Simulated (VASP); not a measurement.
# LuPd (Pm-3m) in VASP: further runs

LuPd is run at these levels: LDA; tasks: single point.

Everything below comes from runs of VASP 6.6.1. Logs are shortened: lines on timing, memory, paths and dates and some standing lists are left out, and cuts for length are marked.

**1. The cell of the first run**

The structure is cubic, space group Pm-3m (No. 221). Conventional cell: a = 3.415 Å, b = 3.415 Å, c = 3.415 Å, α = 90.00°, β = 90.00°, γ = 90.00°. Lu (site symmetry m-3m) has 8 Pd at 2.96 Å and 6 Lu at 3.42 Å within 3.9 Å. Within 3.9 Å of Pd (site symmetry m-3m) lie 8 Lu at 2.96 Å and 6 Pd at 3.42 Å.

**2. Single point, LDA, collinear spin**

The input, INCAR:

```
SYSTEM = LuPd
PREC = Accurate
ENCUT = 520
EDIFF = 1E-7
ISMEAR = -1
SIGMA = 0.03
LREAL = .FALSE.
LASPH = .TRUE.
NELM = 150
ALGO = Normal
ISIF = 2
LWAVE = .FALSE.
LCHARG = .FALSE.
ISPIN = 2
MAGMOM = 0 0.9
LORBIT = 11
NUPDOWN = 0.9
LMAXMIX = 4
GGA = CA
NBANDS = 28
```

The input, KPOINTS:

```
Automatic mesh
0
G
  10 10 10
  0 0 0
```

The input, POSCAR:

```
LuPd
1.0
    3.4150000000      0.0000000000      0.0000000000
    0.0000000000      3.4150000000      0.0000000000
    0.0000000000      0.0000000000      3.4150000000
Lu Pd
1 1
Direct
    0.0000000000      0.0000000000      0.0000000000
    0.5000000000      0.5000000000      0.5000000000
```

Potentials or basis: VASP PAW PBE potentials, release 64 (Lu, Pd).

Run with:

```console
> cat potpaw_PBE.64/Lu/POTCAR potpaw_PBE.64/Pd/POTCAR > POTCAR
> mpirun -np 1 vasp_std > vasp.out
```

OUTCAR:

```text
SYSTEM = LuPd
   PREC = Accurate
   ENCUT = 520
   EDIFF = 1E-7
   ISMEAR = -1
   LREAL = .FALSE.
   LASPH = .TRUE.
   NELM = 150
   ISIF = 2
   ISPIN = 2
   LORBIT = 11
   NUPDOWN = 0.9
   GGA = CA

 ion  position               nearest neighbor table
   1  0.000  0.000  0.000-   2 2.96   2 2.96   2 2.96   2 2.96   2 2.96   2 2.96   2 2.96   2 2.96

   2  0.500  0.500  0.500-   1 2.96   1 2.96   1 2.96   1 2.96   1 2.96   1 2.96   1 2.96   1 2.96

  LATTYP: Found a simple cubic cell.
 ALAT       =     3.4150000000

  Lattice vectors:

 A1 = (   3.4150000000,   0.0000000000,   0.0000000000)
 A2 = (   0.0000000000,   3.4150000000,   0.0000000000)
 A3 = (   0.0000000000,   0.0000000000,   3.4150000000)

Analysis of symmetry for initial positions (statically):
=====================================================================
 Subroutine PRICEL returns:
 Original cell was already a primitive cell.

 Routine SETGRP: Setting up the symmetry group for a
 simple cubic supercell.

 Subroutine GETGRP returns: Found 48 space group operations
 (whereof 48 operations were pure point group operations)
 out of a pool of 48 trial point group operations.

The static configuration has the point symmetry O_h .

Analysis of symmetry for dynamics (positions and initial velocities):
=====================================================================
 Subroutine PRICEL returns:
 Original cell was already a primitive cell.

 Routine SETGRP: Setting up the symmetry group for a
 simple cubic supercell.

 Subroutine GETGRP returns: Found 48 space group operations
 (whereof 48 operations were pure point group operations)
 out of a pool of 48 trial point group operations.

The dynamic configuration has the point symmetry O_h .

Analysis of structural, dynamic, and magnetic symmetry:
=====================================================================
 Subroutine PRICEL returns:
 Original cell was already a primitive cell.

 Routine SETGRP: Setting up the symmetry group for a
 simple cubic supercell.

 Subroutine GETGRP returns: Found 48 space group operations
 (whereof 48 operations were pure point group operations)
 out of a pool of 48 trial point group operations.

The overall configuration has the point symmetry O_h .

 Subroutine INISYM returns: Found 48 space group operations
 (whereof 48 operations are pure point group operations),
 and found     1 'primitive' translations

----------------------------------------------------------------------------------------

[... 111 lines left out ...]
     AMIX     =   0.40;   BMIX     =  1.00
     AMIX_MAG =   1.60;   BMIX_MAG =  1.00
  volume/ion in A,a.u.               =      19.91       134.38
  Fermi-wavevector in a.u.,A,eV,Ry     =   1.568099  2.963277 33.455834  2.458934
  Thomas-Fermi vector in A             =   2.670181
   LORBIT       =     11    0 simple, 1 ext, 2 COOP (PROOUT), +10 PAW based schemes
   GGA     = CA    functional components
   LHFCALC =     F    Hartree Fock is set to
   AEXX    =    0.0000 exact exchange contribution
   IVDW    =     0    specifies the selected vdW correction
   LEPSILON=     F    determine dielectric tensor
   LRPA    =     F    only Hartree local field effects (RPA)
 spin polarized calculation
  energy-cutoff  :      520.00
  volume of cell :       39.83
 maximum number of plane-waves:      1108
 NGX is ok and might be reduce to    28
   NGX = 13   NGY = 13   NGZ = 13

 number of electron      35.0000009 magnetization       0.9000000

 Free energy of the ion-electron system (eV)
  ---------------------------------------------------
  ext. energy  EPLUGINS =         0.00000000
  ---------------------------------------------------
  free energy    TOTEN  =       -13.19520495 eV

  energy without entropy =      -13.19022521  energy(sigma->0) =      -13.19271508

 E-fermi :   4.6781     XC(G=0): -12.4142

 val. band max:        6.1392087065   @ k =   0.3000   0.1000   0.0000
 cond. band min:       4.6805132627   @ k =   0.5000   0.1000   0.0000
 fundamental gap:     -1.4586954438
 Fermi energy:         6.1437153848

 spin component 1

 k-point     1 :       0.0000    0.0000    0.0000
  band No.  band energies     occupation
      1     -50.4275      1.00000
      2     -21.1950      1.00000
      3     -21.1950      1.00000
      4     -21.1950      1.00000
      5      -1.7533      1.00000
      6       0.5363      1.00000
[... 733 lines left out ...]
     27      20.1862      0.00000
     28      21.3628      0.00000

 [... further k-points ...]

 spin component 2

 k-point     1 :       0.0000    0.0000    0.0000
  band No.  band energies     occupation
      1     -50.3363      1.00000
      2     -21.0648      1.00000
      3     -21.0648      1.00000
      4     -21.0648      1.00000
      5      -1.4283      1.00000
      6       0.5726      1.00000
[... 733 lines left out ...]
     27      20.4833      0.00000
     28      21.6516      0.00000

 [... further k-points ...]
[... 5 lines left out ...]
  --------------------------------------------------------------------------------------
  -------------------------------------------------------------------------------------
  Total       -1.2624977     -1.2624977     -1.2624977     -0.0000000     -0.0000000     -0.0000000
  in kB      -50.7889273    -50.7889273    -50.7889273     -0.0000000     -0.0000000     -0.0000000
  external PRESSURE =     -50.7889273 kB  Pullay stress =       0.0000000 kB

 VOLUME and BASIS-vectors are now :
 -----------------------------------------------------------------------------
  energy-cutoff  :      520.00
  volume of cell :       39.83
      direct lattice vectors                 reciprocal lattice vectors
     3.415000000  0.000000000  0.000000000     0.292825769  0.000000000  0.000000000
     0.000000000  3.415000000  0.000000000     0.000000000  0.292825769  0.000000000
     0.000000000  0.000000000  3.415000000     0.000000000  0.000000000  0.292825769

 POSITION                                       TOTAL-FORCE (eV/Angst)
 -----------------------------------------------------------------------------------
      0.00000      0.00000      0.00000         0.000000      0.000000      0.000000
      1.70750      1.70750      1.70750         0.000000      0.000000      0.000000
 -----------------------------------------------------------------------------------
    total drift:                               -0.000000      0.000000      0.000000

  FREE ENERGIE OF THE ION-ELECTRON SYSTEM (eV)
  ---------------------------------------------------
  free  energy   TOTEN  =       -13.1952049525 eV

  energy  without entropy=      -13.1902252059  energy(sigma->0) =      -13.19271508

 total charge

# of ion       s       p       d       f       tot
--------------------------------------------------
    1        2.320   6.086   0.842  13.997  23.245
    2        0.578   0.377   8.521   0.000   9.477
--------------------------------------------------
tot          2.898   6.464   9.363  13.997  32.722

 magnetization (x)

# of ion       s       p       d       f       tot
--------------------------------------------------
    1        0.030   0.033   0.228   0.006   0.298
    2        0.042   0.135   0.153   0.000   0.330
--------------------------------------------------
tot          0.072   0.169   0.381   0.006   0.628
```

OSZICAR:

```text
N       E                     dE             d eps       ncg     rms          rms(c)
DAV:   1     0.187945100743E+03    0.18795E+03   -0.13847E+04  8740   0.410E+03
DAV:   2     0.297856463575E+01   -0.18497E+03   -0.17177E+03  7128   0.526E+02
DAV:   3    -0.132734075306E+02   -0.16252E+02   -0.15781E+02  6876   0.917E+01
DAV:   4    -0.138471446476E+02   -0.57374E+00   -0.56949E+00  8216   0.165E+01
DAV:   5    -0.138628497607E+02   -0.15705E-01   -0.15700E-01  7404   0.259E+00    0.805E+00
DAV:   6    -0.135320121142E+02    0.33084E+00   -0.32649E+00  8120   0.162E+01    0.402E+00
DAV:   7    -0.132266372185E+02    0.30537E+00   -0.43987E-01 10196   0.377E+01    0.179E+00
DAV:   8    -0.132032956787E+02    0.23342E-01   -0.11899E-01  8732   0.305E+00    0.869E-01
DAV:   9    -0.131950303811E+02    0.82653E-02   -0.24878E-02  9200   0.187E+00    0.285E-01
DAV:  10    -0.131951363094E+02   -0.10593E-03   -0.10942E-03  9140   0.278E-01    0.107E-01
DAV:  11    -0.131952688909E+02   -0.13258E-03   -0.56707E-04  8764   0.275E-01    0.715E-02
DAV:  12    -0.131952066885E+02    0.62202E-04   -0.13504E-04  8808   0.146E-01    0.183E-02
DAV:  13    -0.131952050182E+02    0.16703E-05   -0.11751E-05  8960   0.280E-02    0.386E-03
DAV:  14    -0.131952049525E+02    0.65655E-07   -0.57952E-07  7528   0.815E-03
   1 F= -.13195205E+02 E0= -.13192715E+02  d E =-.497975E-02  mag=     0.9000
```

stdout:

```text
POSCAR found type information on POSCAR LuPd
 POSCAR found :  2 types and       2 ions
 scaLAPACK will be used
 -----------------------------------------------------------------------------
|                                                                             |
|                                                                             |
|     You enforced a specific xc type in the INCAR file but a different       |
|     I HOPE YOU KNOW WHAT YOU ARE DOING!                                     |
|                                                                             |
 -----------------------------------------------------------------------------

 LDA part: xc-table for (Slater(with rela. corr.)+CA(PZ))
 , standard interpolation
 POSCAR, INCAR and KPOINTS ok, starting setup
 FFT: planning ... GRIDC
 FFT: planning ... GRID_SOFT
 FFT: planning ... GRID
 WAVECAR not read
 entering main loop
```

Wall time 69 s (1 thread of Intel Xeon 6975P-C (Granite Rapids), shared host); peak memory 0.24 GiB.

What came out:

```yaml
Free_energy: -13.1952 eV
Pressure: -5.1 GPa
Net_moment: 0.90 μB per cell
Site_moments: Lu +0.30; Pd +0.33 μB
Valence_electrons_inside_the_program's_atomic_spheres: Lu 23.25; Pd 9.48
```

Caveat: the cell stands under tension; the PAW data sets were made with another functional, which shifts forces and pressure a little; spin-orbit coupling is left out, which moves the levels of the heavy elements; the total moment is fixed, so each spin has its own Fermi level.

**3. Single point, LDA, collinear spin**

The input, INCAR:

```
PREC = Accurate ; ENCUT = 520
EDIFF = 1E-6 ; ISMEAR = -1
SIGMA = 0.03 ; LREAL = False
LASPH = True ; NELM = 150
ALGO = Normal ; ISIF = 2
LWAVE = False ; LCHARG = False
ISPIN = 2 ; MAGMOM = 0 1.2
LORBIT = 11 ; NUPDOWN = 1.2
LMAXMIX = 4 ; GGA = CA
NBANDS = 28
```

The input, KPOINTS:

```
regular mesh
0
Gamma
  10 10 10
```

POSCAR is that of step 2.

Potentials or basis: VASP PAW PBE potentials, release 64 (Lu, Pd).

Run with:

```console
> cat potpaw_PBE.64/Lu/POTCAR potpaw_PBE.64/Pd/POTCAR > POTCAR
> mpirun -np 1 vasp_std > vasp.out
```

It took 57 s on 1 thread of Intel Xeon 6975P-C (Granite Rapids), shared host; peak memory 0.23 GiB.

The run converged. Its results:

| Quantity | Value |
| --- | --- |
| Free energy | -12.9539 eV |
| Pressure | -4.4 GPa |
| Net moment | 1.20 μB per cell |
| Site moments | Lu +0.38; Pd +0.47 μB |
| Valence electrons inside the program's atomic spheres | Lu 23.26; Pd 9.46 |

Caveat: the cell stands under tension; the PAW data sets were made with another functional, which shifts forces and pressure a little; spin-orbit coupling is left out, which moves the levels of the heavy elements; the total moment is fixed, so each spin has its own Fermi level.

**4. Single point, LDA, collinear spin**

The input, INCAR:

```
SYSTEM = LuPd
PREC = Accurate
ENCUT = 520
EDIFF = 1E-6
ISMEAR = -1
SIGMA = 0.03
LREAL = .FALSE.
LASPH = .TRUE.
NELM = 150
ALGO = Normal
ISIF = 2
LWAVE = .FALSE.
LCHARG = .FALSE.
ISPIN = 2
MAGMOM = 0 1.6
LORBIT = 11
NUPDOWN = 1.6
LMAXMIX = 4
GGA = CA
NBANDS = 28
```

The input, KPOINTS:

```
regular mesh
0
G
  10 10 10
  0 0 0
```

POSCAR is that of step 3.

Run with:

```console
> cat potpaw_PBE.64/Lu/POTCAR potpaw_PBE.64/Pd/POTCAR > POTCAR
> mpirun -np 1 vasp_std > vasp.out
```

Run time: 54 s. Hardware: 1 thread of Intel Xeon 6975P-C (Granite Rapids), shared host; peak memory 0.24 GiB.

Results (log left out):

- Free energy: -12.5404 eV
- Pressure: -3.5 GPa
- Net moment: 1.60 μB per cell
- Site moments: Lu +0.51; Pd +0.62 μB
- Valence electrons inside the program's atomic spheres: Lu 23.28; Pd 9.45

Caveat: the cell stands under tension; the PAW data sets were made with another functional, which shifts forces and pressure a little; spin-orbit coupling is left out, which moves the levels of the heavy elements; the total moment is fixed, so each spin has its own Fermi level.

**5. The runs side by side**

```csv
fixed moment (μB),pressure (GPa),moment (μB)
0.9,-5.1,0.90
1.2,-4.4,1.20
1.6,-3.5,1.60
```

Alike in all rows: task single point; level LDA; potentials or basis VASP PAW PBE potentials, release 64 (Lu, Pd); spin collinear; cell as given; k mesh 10 × 10 × 10; cutoff (eV) 520; smearing fermi-dirac 0.03 eV.

Caveats: the cell stands under tension; the PAW data sets were made with another functional, which shifts forces and pressure a little; spin-orbit coupling is left out, which moves the levels of the heavy elements; the total moment is fixed, so each spin has its own Fermi level.

Total energies depend on the potentials used, so only differences within one code and one set of settings carry meaning.
